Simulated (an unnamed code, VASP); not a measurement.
# Cross-check of HfO2 between VASP and the unnamed code

Aim: how closely do two programs agree when they are given the same cell, functional and k mesh? The cell is taken from a series of runs on this material, whose earlier steps may have relaxed, scaled, displaced or heated it; both programs get it as it stands.

Main program and level: unnamed code; plane waves, with VASP 6.6.1 beside it; PBEsol.

**1. Set-up**

Symmetry: P4_2/nmc, No. 137, tetragonal system. The conventional cell has a = 3.566 Å, b = 3.566 Å, c = 5.044 Å, α = 90.00°, β = 90.00°, γ = 90.00°. Nearest to Hf lie 8 O at 2.06 to 2.32 Å. Nearest to O lie 4 Hf at 2.06 to 2.32 Å. Farther neighbours and most contacts between anions are not listed.

As a file:

```
Hf O
1.0
     0.00000   -2.52188   -2.52188
     0.00000    2.52188   -2.52188
     5.04376    0.00000    0.00000
Hf O
2 4
Direct
  0.50000 0.50000 0.50000
  0.00000 0.00000 0.00000
  0.00000 0.50000 0.79362
  0.50000 0.00000 0.20638
  0.00000 0.50000 0.29362
  0.50000 0.00000 0.70638
```

**2. VASP: relaxation of cell and atoms, PBEsol**

The relaxed volume is the usual yardstick between codes: in a stiff, nearly cubic crystal its relative difference is about their pressure difference at one cell divided by the bulk modulus.

Lines of VASP's logs that name or quote its potential files are left out.

INCAR reads:

```
SYSTEM = HfO2
PREC = Accurate
ENCUT = 600
EDIFF = 1E-07
NELM = 120
ISMEAR = 0
SIGMA = 0.01
LREAL = .FALSE.
ALGO = Normal
GGA = PS
NBANDS = 28
LASPH = .TRUE.
LORBIT = 11
LWAVE = .FALSE.
LCHARG = .FALSE.
ISIF = 3
IBRION = 2
NSW = 80
EDIFFG = -0.005
GGA_COMPAT = .FALSE.
NELMIN = 4
EFERMI = MIDGAP
KPAR = 2
```

POSCAR reads:

```
HfO2
1.0
    0.0000000000     -2.5218800000     -2.5218800000
    0.0000000000      2.5218800000     -2.5218800000
    5.0437590000      0.0000000000      0.0000000000
Hf O
2 4
Direct
    0.5000000000      0.5000000000      0.5000000000
    0.0000000000      0.0000000000      0.0000000000
    0.0000000000      0.5000000000      0.7936182617
    0.5000000000      0.0000000000      0.2063817383
    0.0000000000      0.5000000000      0.2936182617
    0.5000000000      0.0000000000      0.7063817383
```

KPOINTS reads:

```
Automatic mesh
0
Gamma
6 6 4
0 0 0
```

Potentials, in the order of the species: Hf_pv and O (PBE family, release 64).

The run is started by

```sh
$ mpirun -np 2 vasp_std
```

Numbers of over 12 decimals in the logs are rounded to 6 here.

The log of the run:

```text
[banner, memory and clock lines left out]
running    2 mpi-ranks, on    1 nodes
 distrk:  each k-point on    1 cores,    2 groups
 distr:  one band on    1 cores,    1 groups

 POSCAR found type information on POSCAR HfO
 POSCAR found :  2 types and       6 ions
|                                                                             |
|               ----> ADVICE to this user running VASP <----                  |
|                                                                             |
|     You enforced a specific xc type in the INCAR file but a different       |
|     [... a line on the potential file left out ...]
|     I HOPE YOU KNOW WHAT YOU ARE DOING!                                     |
|                                                                             |

 LDA part: xc-table for (Slater+PW92), standard interpolation
 POSCAR, INCAR and KPOINTS ok, starting setup
 FFT: planning ... GRIDC
 FFT: planning ... GRID_SOFT
 FFT: planning ... GRID
 WAVECAR not read
 entering main loop
       N       E                     dE             d eps       ncg     rms          rms(c)
DAV:   1     0.277350464269E+03    0.27735E+03   -0.27806E+04  1680   0.176E+03
DAV:   2    -0.588930516804E+02   -0.33624E+03   -0.32659E+03  2168   0.409E+02
DAV:   3    -0.733730033402E+02   -0.14480E+02   -0.14433E+02  1992   0.777E+01
DAV:   4    -0.735175661273E+02   -0.14456E+00   -0.14446E+00  2184   0.852E+00
DAV:   5    -0.735186834319E+02   -0.11173E-02   -0.11172E-02  2068   0.718E-01    0.769E+01
DAV:   6    -0.636613402485E+02    0.98573E+01   -0.52032E+01  1908   0.397E+01    0.636E+01
DAV:   7    -0.634424556795E+02    0.21888E+00   -0.23228E+00  2040   0.106E+01    0.351E+01
DAV:   8    -0.634168175584E+02    0.25638E-01   -0.19454E-01  2024   0.355E+00    0.585E+00
DAV:   9    -0.634006188328E+02    0.16199E-01   -0.62154E-02  1880   0.175E+00    0.275E+00
DAV:  10    -0.633997067528E+02    0.91208E-03   -0.70542E-03  2096   0.541E-01    0.123E-01
DAV:  11    -0.633997318860E+02   -0.25133E-04   -0.44246E-04  2052   0.138E-01    0.936E-02
DAV:  12    -0.633997443896E+02   -0.12504E-04   -0.18921E-05  2100   0.282E-02    0.763E-02
DAV:  13    -0.633997452936E+02   -0.90400E-06   -0.12969E-06  2148   0.638E-03    0.689E-03
DAV:  14    -0.633997453902E+02   -0.96624E-07   -0.69885E-08  1392   0.171E-03
   1 F= -.63399745E+02 E0= -.63399745E+02  d E =-.633997E+02
[... from here on, the cycles between the ionic steps are left out ...]
   2 F= -.63415904E+02 E0= -.63415904E+02  d E =-.161583E-01
   3 F= -.63417556E+02 E0= -.63417556E+02  d E =-.178108E-01
   4 F= -.63417963E+02 E0= -.63417963E+02  d E =-.406628E-03
   5 F= -.63418234E+02 E0= -.63418234E+02  d E =-.678123E-03
   6 F= -.63419114E+02 E0= -.63419114E+02  d E =-.879694E-03
   7 F= -.63420497E+02 E0= -.63420497E+02  d E =-.226314E-02
   8 F= -.63420537E+02 E0= -.63420537E+02  d E =-.230323E-02
   9 F= -.63420276E+02 E0= -.63420276E+02  d E =0.261891E-03
 trial-energy change:    0.000262  1 .order    0.000231   -0.000271    0.000733
 step:   0.3584(harm=  0.4092)  dis= 0.00020  next Energy=   -63.420569 (dE=-0.317E-04)
 bond charge predicted
       N       E                     dE             d eps       ncg     rms          rms(c)
DAV:   1    -0.634215591727E+02   -0.12835E-02   -0.38018E-02  1708   0.143E+00    0.628E-01
DAV:   2    -0.634207334569E+02    0.82572E-03   -0.39254E-03  1828   0.384E-01    0.161E-01
DAV:   3    -0.634205976398E+02    0.13582E-03   -0.14933E-04  1880   0.941E-02    0.805E-02
DAV:   4    -0.634205688054E+02    0.28834E-04   -0.96672E-05  1996   0.649E-02    0.689E-02
DAV:   5    -0.634205693024E+02   -0.49701E-06   -0.49483E-06  2072   0.133E-02    0.874E-02
DAV:   6    -0.634205709708E+02   -0.16684E-05   -0.22240E-06  2016   0.103E-02    0.387E-02
DAV:   7    -0.634205705701E+02    0.40068E-06   -0.10079E-06  1828   0.594E-03    0.257E-02
DAV:   8    -0.634205705512E+02    0.18892E-07   -0.27614E-08   936   0.115E-03
  10 F= -.63420571E+02 E0= -.63420571E+02  d E =-.330515E-04
 curvature:  -0.22 expect dE=-0.106E-05 dE for cont linesearch -0.180E-06
 trial: gam= 0.00000 g(F)=  0.138E-07 g(S)=  0.483E-05 ort =-0.126E-04 (trialstep = 0.128E+01)
 search vector abs. value=  0.485E-05
 reached required accuracy - stopping structural energy minimisation
```

OUTCAR, selected parts (step 2):

```text
ion  position               nearest neighbor table
   1  0.500  0.500  0.500-   5 2.06   6 2.06   6 2.06   5 2.06   4 2.32   3 2.32   3 2.32   4 2.32
                             2 3.57   2 3.57   2 3.57   2 3.57   2 3.57   2 3.57   2 3.57   2 3.57
   2  0.000  0.000  0.000-   3 2.06   4 2.06   3 2.06   4 2.06   5 2.32   5 2.32   6 2.32   6 2.32
                             1 3.57   1 3.57   1 3.57   1 3.57   1 3.57   1 3.57   1 3.57   1 3.57
   3  0.000  0.500  0.794-   2 2.06   2 2.06   1 2.32   1 2.32
   4  0.500  0.000  0.206-   2 2.06   2 2.06   1 2.32   1 2.32
   5  0.000  0.500  0.294-   1 2.06   1 2.06   2 2.32   2 2.32
   6  0.500  0.000  0.706-   1 2.06   1 2.06   2 2.32   2 2.32

  LATTYP: Found a simple tetragonal cell.
 ALAT       =     3.5664768987
 C/A-ratio  =     1.4142132820

 Subroutine GETGRP returns: Found 16 space group operations
 (whereof  8 operations were pure point group operations)

The static configuration has the point symmetry D_2d.
 The point group associated with its full space group is D_4h.

 Found     30 irreducible k-points:

   k-points           NKPTS =     30   k-points in BZ     NKDIM =     30   number of bands    NBANDS=     28

   dimension x,y,z NGX =    28 NGY =   28 NGZ =   40
   dimension x,y,z NGXF=    56 NGYF=   56 NGZF=   80

   ENCUT  =  600.0 eV  44.10 Ry    6.64 a.u.   7.12  7.12 10.07*2*pi/ulx,y,z

   NELECT =      44.0000    total number of electrons

 k-points in reciprocal lattice and weights: Automatic mesh
   0.00000000  0.00000000  0.00000000       0.007
   0.16666667  0.00000000  0.00000000       0.028
   0.33333333  0.00000000  0.00000000       0.028
   0.50000000  0.00000000  0.00000000       0.014
   0.16666667  0.16666667  0.00000000       0.028
   0.33333333  0.16666667  0.00000000       0.056
   0.50000000  0.16666667  0.00000000       0.028
   0.33333333  0.33333333  0.00000000       0.028
   0.50000000  0.33333333  0.00000000       0.028
[...]
0.50000000  0.33333333  0.50000000       0.028
   0.50000000  0.50000000  0.50000000       0.007

 average (electrostatic) potential at core
       1 -36.8262       2 -36.8262       3 -69.7108       4 -69.7108       5 -69.7108
       6 -69.7108

 E-fermi :   5.7930

 k-point     1 :       0.0000    0.0000    0.0000
  band No.  band energies     occupation
    ...
     18       2.2228      2.00000
     19       2.9604      2.00000
     20       3.3908      2.00000
     21       3.4074      2.00000
     22       3.4074      2.00000
     23       8.0857      0.00000
     24       8.1265      0.00000
     25       9.2675      0.00000
     26       9.6753      0.00000
     27       9.9046      0.00000
    ...

 k-point     2 :       0.1667    0.0000    0.0000
  band No.  band energies     occupation
    ...
     18       2.0276      2.00000
     19       2.8415      2.00000
     20       2.8836      2.00000
     21       3.2920      2.00000
     22       3.4386      2.00000
     23       8.4054      0.00000
     24       8.5957      0.00000
     25       9.1659      0.00000
     26       9.6603      0.00000
     27      10.5822      0.00000
    ...

 k-point     3 :       0.3333    0.0000    0.0000
  band No.  band energies     occupation
    ...
     18       1.2608      2.00000
     19       1.9460      2.00000
     20       2.6537      2.00000
     21       3.2436      2.00000
     22       3.4648      2.00000
     23       8.6078      0.00000
     24       8.8086      0.00000
     25       9.2910      0.00000
     26       9.6488      0.00000
     27      10.9327      0.00000
    ...

  Total       -0.0242175     -0.0026875     -0.0026875      0.0000000      0.0000000      0.0000000
  in kB       -0.5998920     -0.0665717     -0.0665717      0.0000000      0.0000000      0.0000000
  external PRESSURE =      -0.2443451 kB  Pullay stress =       0.0000000 kB

  energy-cutoff  :      600.00
  volume of cell :       64.68
      direct lattice vectors                 reciprocal lattice vectors
     0.000000000 -2.510914019 -2.510914019     0.000000000 -0.199130674 -0.199130674
     0.000000000  2.510914019 -2.510914019     0.000000000  0.199130674 -0.199130674
     5.129472690  0.000000000  0.000000000     0.194951813 -0.000000000  0.000000000

 POSITION                                       TOTAL-FORCE (eV/Angst)
 -----------------------------------------------------------------------------------
      2.56474      0.00000     -2.51091        -0.000000      0.000000      0.000000
      5.12947      2.51091     -2.51091        -0.000000     -0.000000     -0.000000
      4.09075      1.25546     -1.25546         0.000267      0.000000      0.000000
      1.03872     -1.25546     -1.25546        -0.000267     -0.000000     -0.000000
      1.52601      1.25546     -1.25546         0.000267      0.000000      0.000000
      3.60346     -1.25546     -1.25546        -0.000267     -0.000000     -0.000000
 -----------------------------------------------------------------------------------
    total drift:                                0.000000      0.000000     -0.000000

  FREE ENERGIE OF THE ION-ELECTRON SYSTEM (eV)
  ---------------------------------------------------
  free  energy   TOTEN  =       -63.4205705512 eV

  energy  without entropy=      -63.4205705512  energy(sigma->0) =      -63.42057055

 reached required accuracy - stopping structural energy minimisation

 total charge
# of ion       s       p       d       tot
------------------------------------------
    1        0.317   6.624   1.496   8.436
    2        0.317   6.624   1.496   8.436
    3        1.555   3.546   0.000   5.101
    4        1.555   3.546   0.000   5.101
    5        1.555   3.546   0.000   5.101
    6        1.555   3.546   0.000   5.101
--------------------------------------------------
tot          6.853  27.431   2.991  37.275

[... 3 further parts left out ...]
```

CONTCAR:

```
HfO2
   1.00000000000000
     0.0000000000000000   -2.5109140193902246   -2.5109140193902246
     0.0000000000000000    2.5109140193902246   -2.5109140193902246
     5.1294726901935723    0.0000000000000000    0.0000000000000000
  Hf              O
     2     4
Direct
     0.5000000000000000    0.5000000000000000    0.5000000000000000
     0.0000000000000000    1.0000000000000000    1.0000000000000000
     0.0000000000000000    0.5000000000000000    0.7974987205232731
     0.5000000000000000    0.0000000000000000    0.2025012794767269
     0.0000000000000000    0.5000000000000000    0.2974987205232730
     0.5000000000000000    0.0000000000000000    0.7025012794767269
```

Harder data sets than Hf_pv exist (the GW ones), and pressures, volumes and forces can shift noticeably with them. The run keeps the 16 symmetry operations of its start, so it cannot find a distortion of lower symmetry.

(Continued in part 2 of 2.)

[Lines on the potential files, build, host, timing and source positions are cut from VASP's logs without a mark.]

[Logs are printed without paths, hosts, clocks, repeated set-up lines and the standing remarks that a program may print on its own settings, such as how far it seeks lower states.]

[Hosts, paths, dates, database ids (printed as entryN), source tags and the programs' standing remarks are cut or masked in the printed files.]

[VASP runs that did not converge can be left out without a line of their own.]
